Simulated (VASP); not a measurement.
# LiF (Fm-3m) in VASP: single point with r2SCAN

Aim: the single point of LiF with r2SCAN.

All numbers are computed with VASP 6.6.1; they aren't measurements. Logs are shortened: lines on timing, memory, paths and dates and some standing lists are left out, and cuts for length are marked.

**1. The cell of the first run**

Symmetry: Fm-3m, No. 225, cubic system. The conventional cell has a = 4.028 Å, b = 4.028 Å, c = 4.028 Å, α = 90.00°, β = 90.00°, γ = 90.00°. Li (site symmetry m-3m) has 6 F at 2.01 Å within 2.7 Å. F (site symmetry m-3m) has 6 Li at 2.01 Å within 2.7 Å.

**2. Single point, r2SCAN**

POSCAR reads:

```
LiF
1.0
    0.0000000000      2.0140000000      2.0140000000
    2.0140000000      0.0000000000      2.0140000000
    2.0140000000      2.0140000000      0.0000000000
Li F
1 1
Direct
    0.0000000000      0.0000000000      0.0000000000
    0.5000000000      0.5000000000      0.5000000000
```

INCAR.step1 reads:

```
SYSTEM = LiF
ALGO = Normal ; EDIFF = 1E-4
ENCUT = 520 ; GGA = PE
ISMEAR = 0 ; LASPH = .True.
LCHARG = .False. ; LREAL = .False.
LUSENCCL = .False. ; LWAVE = .True.
NBANDS = 12 ; NELM = 100
PREC = Accurate ; SIGMA = 0.01
```

INCAR.step2 reads:

```
SYSTEM = LiF
ALGO = Normal ; EDIFF = 1E-6
ENCUT = 520 ; ISIF = 2
ISMEAR = 0 ; ISTART = 1
LASPH = .True. ; LCHARG = .False.
LMIXTAU = .True. ; LREAL = .False.
LUSENCCL = .False. ; LWAVE = .False.
METAGGA = R2SCAN ; NBANDS = 12
NELM = 100 ; PREC = Accurate
SIGMA = 0.01
```

KPOINTS reads:

```
k-points
0
Gamma
  8 8 8
  0 0 0
```

Potentials or basis: VASP PAW PBE potentials, release 64 (Li_sv, F).

Run with:

```
$ cat potpaw_PBE.64/Li_sv/POTCAR potpaw_PBE.64/F/POTCAR > POTCAR
$ cp INCAR.step1 INCAR
$ mpirun -np 1 vasp_std > vasp.out
$ cp INCAR.step2 INCAR
$ mpirun -np 1 vasp_std > vasp.out
```

OUTCAR:

```text
SYSTEM = LiF
   EDIFF = 1E-6
   ENCUT = 520
   ISIF = 2
   ISMEAR = 0
   ISTART = 1
   LASPH = .True.
   LREAL = .False.
   METAGGA = R2SCAN
   NELM = 100
   PREC = Accurate

 ion  position               nearest neighbor table
   1  0.000  0.000  0.000-   2 2.01   2 2.01   2 2.01   2 2.01   2 2.01   2 2.01
   2  0.500  0.500  0.500-   1 2.01   1 2.01   1 2.01   1 2.01   1 2.01   1 2.01

  LATTYP: Found a face centered cubic cell.
 ALAT       =     4.0280000000

  Lattice vectors:

 A1 = (   0.0000000000,   2.0140000000,   2.0140000000)
 A2 = (   2.0140000000,   0.0000000000,   2.0140000000)
 A3 = (   2.0140000000,   2.0140000000,   0.0000000000)

Analysis of symmetry for initial positions (statically):
=====================================================================
 Subroutine PRICEL returns:
 Original cell was already a primitive cell.

 Routine SETGRP: Setting up the symmetry group for a
 face centered cubic supercell.

 Subroutine GETGRP returns: Found 48 space group operations
 (whereof 48 operations were pure point group operations)
 out of a pool of 48 trial point group operations.

The static configuration has the point symmetry O_h .

Analysis of symmetry for dynamics (positions and initial velocities):
=====================================================================
 Subroutine PRICEL returns:
 Original cell was already a primitive cell.

 Routine SETGRP: Setting up the symmetry group for a
 face centered cubic supercell.

 Subroutine GETGRP returns: Found 48 space group operations
 (whereof 48 operations were pure point group operations)
 out of a pool of 48 trial point group operations.

The dynamic configuration has the point symmetry O_h .

 Subroutine INISYM returns: Found 48 space group operations
 (whereof 48 operations are pure point group operations),
 and found     1 'primitive' translations

----------------------------------------------------------------------------------------

                                     Primitive cell

  volume of cell :      16.3384

  direct lattice vectors                    reciprocal lattice vectors
     0.000000000  2.014000000  2.014000000    -0.248262165  0.248262165  0.248262165
     2.014000000  0.000000000  2.014000000     0.248262165 -0.248262165  0.248262165
     2.014000000  2.014000000  0.000000000     0.248262165  0.248262165 -0.248262165

  length of vectors
     2.848226115  2.848226115  2.848226115     0.430002683  0.430002683  0.430002683

  position of ions in fractional coordinates (direct lattice)
     0.000000000  0.000000000  0.000000000
     0.500000000  0.500000000  0.500000000

  ion indices of the primitive-cell ions
   primitive index   ion index
                 1           1
                 2           2

----------------------------------------------------------------------------------------

 KPOINTS: k-points

Automatic generation of k-mesh.
 Grid dimensions read from file:
 generate k-points for:    8    8    8

 Generating k-lattice:

  Cartesian coordinates                     Fractional coordinates (reciprocal lattice)
    -0.031032771  0.031032771  0.031032771     0.125000000  0.000000000  0.000000000
     0.031032771 -0.031032771  0.031032771     0.000000000  0.125000000  0.000000000
     0.031032771  0.031032771 -0.031032771     0.000000000  0.000000000  0.125000000

  Length of vectors
     0.053750335  0.053750335  0.053750335

  Shift w.r.t. Gamma in fractional coordinates (k-lattice)
     0.000000000  0.000000000  0.000000000

 Subroutine IBZKPT returns following result:
 ===========================================

 Found     29 irreducible k-points:

 Following reciprocal coordinates:
            Coordinates               Weight
  0.000000  0.000000  0.000000      1.000000
  0.125000  0.000000  0.000000      8.000000
  0.250000  0.000000  0.000000      8.000000
  0.375000  0.000000  0.000000      8.000000
  0.500000  0.000000  0.000000      4.000000
  0.125000  0.125000  0.000000      6.000000
[... 16 lines left out ...]
  0.500000  0.250000  0.125000     48.000000
 -0.375000  0.250000  0.125000     24.000000
 [... further k-points ...]
   k-points           NKPTS =     29   k-points in BZ     NKDIM =     29   number of bands    NBANDS=     12
   number of dos      NEDOS =    301   number of ions     NIONS =      2
   total plane-waves  NPLWV =  13824
   dimension x,y,z NGX =    24 NGY =   24 NGZ =   24
   dimension x,y,z NGXF=    48 NGYF=   48 NGZF=   48
   ions per type =               1   1
   NGX,Y,Z   is equivalent  to a cutoff of  14.01, 14.01, 14.01 a.u.
   NGXF,Y,Z  is equivalent  to a cutoff of  28.02, 28.02, 28.02 a.u.
 SYSTEM =  LiF
   PREC   = accura    normal or accurate (medium, high low for compatibility)
   ISTART =      1    job   : 0-new  1-cont  2-samecut
   ICHARG =      0    charge: 1-file 2-atom 10-const
   ISPIN  =      1    spin polarized calculation?
   LNONCOLLINEAR =      F non collinear calculations
   LSORBIT =      F    spin-orbit coupling
   LASPH  =      T    aspherical Exc in radial PAW
   ENCUT  =  520.0 eV  38.22 Ry    6.18 a.u.   5.30  5.30  5.30*2*pi/ulx,y,z
   NELM   =    100;   NELMIN=  2; NELMDL=  0     # of ELM steps
   EDIFF  = 0.1E-05   stopping-criterion for ELM
   LREAL  =      F    real-space projection
   EDIFFG = 0.1E-04   stopping-criterion for IOM
   NSW    =      0    number of steps for IOM
   IBRION =     -1    ionic relax: 0-MD 1-quasi-New 2-CG
   NFREE  =      0    steps in history (QN), initial steepest desc. (CG)
   ISIF   =      2    stress and relaxation
   ISYM   =      2    0-nonsym 1-usesym 2-fastsym
   POTIM  = 0.5000    time-step for ionic-motion
   TEBEG  =    0.0;   TEEND  =   0.0 temperature during run
   PSTRESS=    0.0 pullay stress
   NELECT =      10.0000    total number of electrons
   NUPDOWN=      -1.0000    fix difference up-down
   EMIN   =  10.00;   EMAX   =-10.00  energy-range for DOS
   EFERMI =   0.00;   METHOD = LEGACY
   ISMEAR =     0;   SIGMA  =   0.01  broadening in eV -4-tet -1-fermi 0-gaus
   EFERMI_NEDOS =   21; number of points for ismear=-14 and -15
   IALGO  =     38    algorithm
   IMIX   =      4    mixing-type and parameters
     AMIX     =   0.40;   BMIX     =  1.00
     AMIX_MAG =   1.60;   BMIX_MAG =  1.00
  volume/ion in A,a.u.               =       8.17        55.13
  Fermi-wavevector in a.u.,A,eV,Ry     =   1.389970  2.626662 26.286674  1.932016
  Thomas-Fermi vector in A             =   2.513950
   LORBIT       =      0    0 simple, 1 ext, 2 COOP (PROOUT), +10 PAW based schemes
   METAGGA = R2SCAN    functional components
   LHFCALC =     F    Hartree Fock is set to
   AEXX    =    0.0000 exact exchange contribution
   IVDW    =     0    specifies the selected vdW correction
   LEPSILON=     F    determine dielectric tensor
   LRPA    =     F    only Hartree local field effects (RPA)
 non-spin polarized calculation
 Gauss-broadening in eV      SIGMA  =   0.01
  energy-cutoff  :      520.00
  volume of cell :       16.34
 maximum number of plane-waves:       459
 NGX is ok and might be reduce to    24
   NGX = 11   NGY = 11   NGZ = 11

 number of electron       9.9999992 magnetization

 Free energy of the ion-electron system (eV)
  ---------------------------------------------------
  ext. energy  EPLUGINS =         0.00000000
  ---------------------------------------------------
  free energy    TOTEN  =       -11.89913451 eV

  energy without entropy =      -11.89913451  energy(sigma->0) =      -11.89913451

 E-fermi :  -1.5673     XC(G=0): -10.5440

 val. band max:       -1.6386155579   @ k =   0.0000   0.0000   0.0000
 cond. band min:       8.6269335943   @ k =   0.0000   0.0000   0.0000
 fundamental gap:     10.2655491522
 Fermi energy:        -1.5673316620

 k-point     1 :       0.0000    0.0000    0.0000
  band No.  band energies     occupation
      1     -43.7088      2.00000
      2     -22.7359      2.00000
      3      -1.6386      2.00000
      4      -1.6386      2.00000
      5      -1.6386      2.00000
      6       8.6269      0.00000
      7      23.8416      0.00000
      8      23.8416      0.00000
      9      23.8416      0.00000
     10      24.4334      0.00000
     11      24.4334      0.00000
     12      24.4341      0.00000

 k-point     2 :       0.1250    0.0000    0.0000
  band No.  band energies     occupation
      1     -43.7003      2.00000
      2     -22.6780      2.00000
      3      -2.0619      2.00000
      4      -1.6758      2.00000
      5      -1.6757      2.00000
      6       9.0544      0.00000
      7      20.2858      0.00000
      8      22.3766      0.00000
      9      22.3770      0.00000
     10      25.4703      0.00000
     11      25.4704      0.00000
     12      25.7829      0.00000

 k-point     3 :       0.2500    0.0000    0.0000
  band No.  band energies     occupation
      1     -43.6801      2.00000
      2     -22.5351      2.00000
      3      -2.9825      2.00000
      4      -1.7629      2.00000
      5      -1.7629      2.00000
      6       9.8441      0.00000
      7      17.5996      0.00000
      8      20.5303      0.00000
      9      20.5308      0.00000
     10      27.2204      0.00000
     11      27.2507      0.00000
     12      27.2508      0.00000
[... 286 lines left out ...]
 k-point    23 :       0.5000    0.2500    0.1250
  band No.  band energies     occupation
      1     -43.6504      2.00000
      2     -22.2664      2.00000
      3      -3.7371      2.00000
      4      -2.7535      2.00000
      5      -2.0608      2.00000
      6      11.7866      0.00000
      7      15.5418      0.00000
      8      19.0553      0.00000
      9      19.5286      0.00000
     10      25.5954      0.00000
     11      30.1770      0.00000
     12      33.1223      0.00000

 k-point    24 :      -0.3750    0.2500    0.1250
  band No.  band energies     occupation
      1     -43.6440      2.00000
      2     -22.2076      2.00000
      3      -3.9488      2.00000
      4      -2.8674      2.00000
      5      -2.1294      2.00000
      6      11.9844      0.00000
      7      15.3589      0.00000
      8      18.8772      0.00000
      9      19.2450      0.00000
     10      27.3699      0.00000
     11      28.7442      0.00000
     12      34.3510      0.00000

 [... further k-points ...]

------------------------ aborting loop because EDIFF is reached ----------------------------------------

  FORCE on cell =-STRESS in cart. coord.  units (eV):
  Direction    XX          YY          ZZ          XY          YZ          ZX
  --------------------------------------------------------------------------------------
  -------------------------------------------------------------------------------------
  Total       -0.3042907     -0.3042907     -0.3042907     -0.0000000      0.0000000      0.0000000
  in kB      -29.8394578    -29.8394578    -29.8394578     -0.0000000      0.0000000      0.0000000
  external PRESSURE =     -29.8394578 kB  Pullay stress =       0.0000000 kB

 VOLUME and BASIS-vectors are now :
 -----------------------------------------------------------------------------
  energy-cutoff  :      520.00
  volume of cell :       16.34
      direct lattice vectors                 reciprocal lattice vectors
     0.000000000  2.014000000  2.014000000    -0.248262165  0.248262165  0.248262165
     2.014000000  0.000000000  2.014000000     0.248262165 -0.248262165  0.248262165
     2.014000000  2.014000000  0.000000000     0.248262165  0.248262165 -0.248262165

 POSITION                                       TOTAL-FORCE (eV/Angst)
 -----------------------------------------------------------------------------------
      0.00000      0.00000      0.00000         0.000000      0.000000      0.000000
      2.01400      2.01400      2.01400         0.000000     -0.000000      0.000000
 -----------------------------------------------------------------------------------
    total drift:                               -0.000000     -0.000000      0.000000

  FREE ENERGIE OF THE ION-ELECTRON SYSTEM (eV)
  ---------------------------------------------------
  free  energy   TOTEN  =       -11.8991345056 eV

  energy  without entropy=      -11.8991345056  energy(sigma->0) =      -11.89913451
```

Run time: 64 s. Hardware: 1 × NVIDIA H100 80GB with 1 thread of Intel Xeon Platinum 8481C at 2.70GHz (Sapphire Rapids), shared host; peak memory 1.1 GiB.

What came out:

```
Free energy            : -11.8991 eV
Band gap on the k mesh : 10.27 eV
```

Levels at points of the mesh, in eV from the valence-band top:
```tsv
k point	band 2	band 3	band 4	band 5	band 6	band 7	band 8	band 9
(0.00, 0.00, 0.00)	-21.10	0.00	0.00	0.00	10.27	25.48	25.48	25.48
(0.50, 0.00, 0.00)	-20.68	-2.49	-0.24	-0.24	11.83	18.14	20.44	20.44
(0.50, 0.50, 0.00)	-20.42	-3.00	-1.01	-1.01	16.06	17.44	19.11	21.92
```

Caveat: the cutoff is under 1.25 times the usual one of these potentials, so pressure, stress and relaxed cells hold a basis-set (Pulay) error; the PAW data sets were made with another functional, which shifts forces and pressure a little. r2SCAN opens gaps a little over a GGA but as a rule still falls short of measured ones.
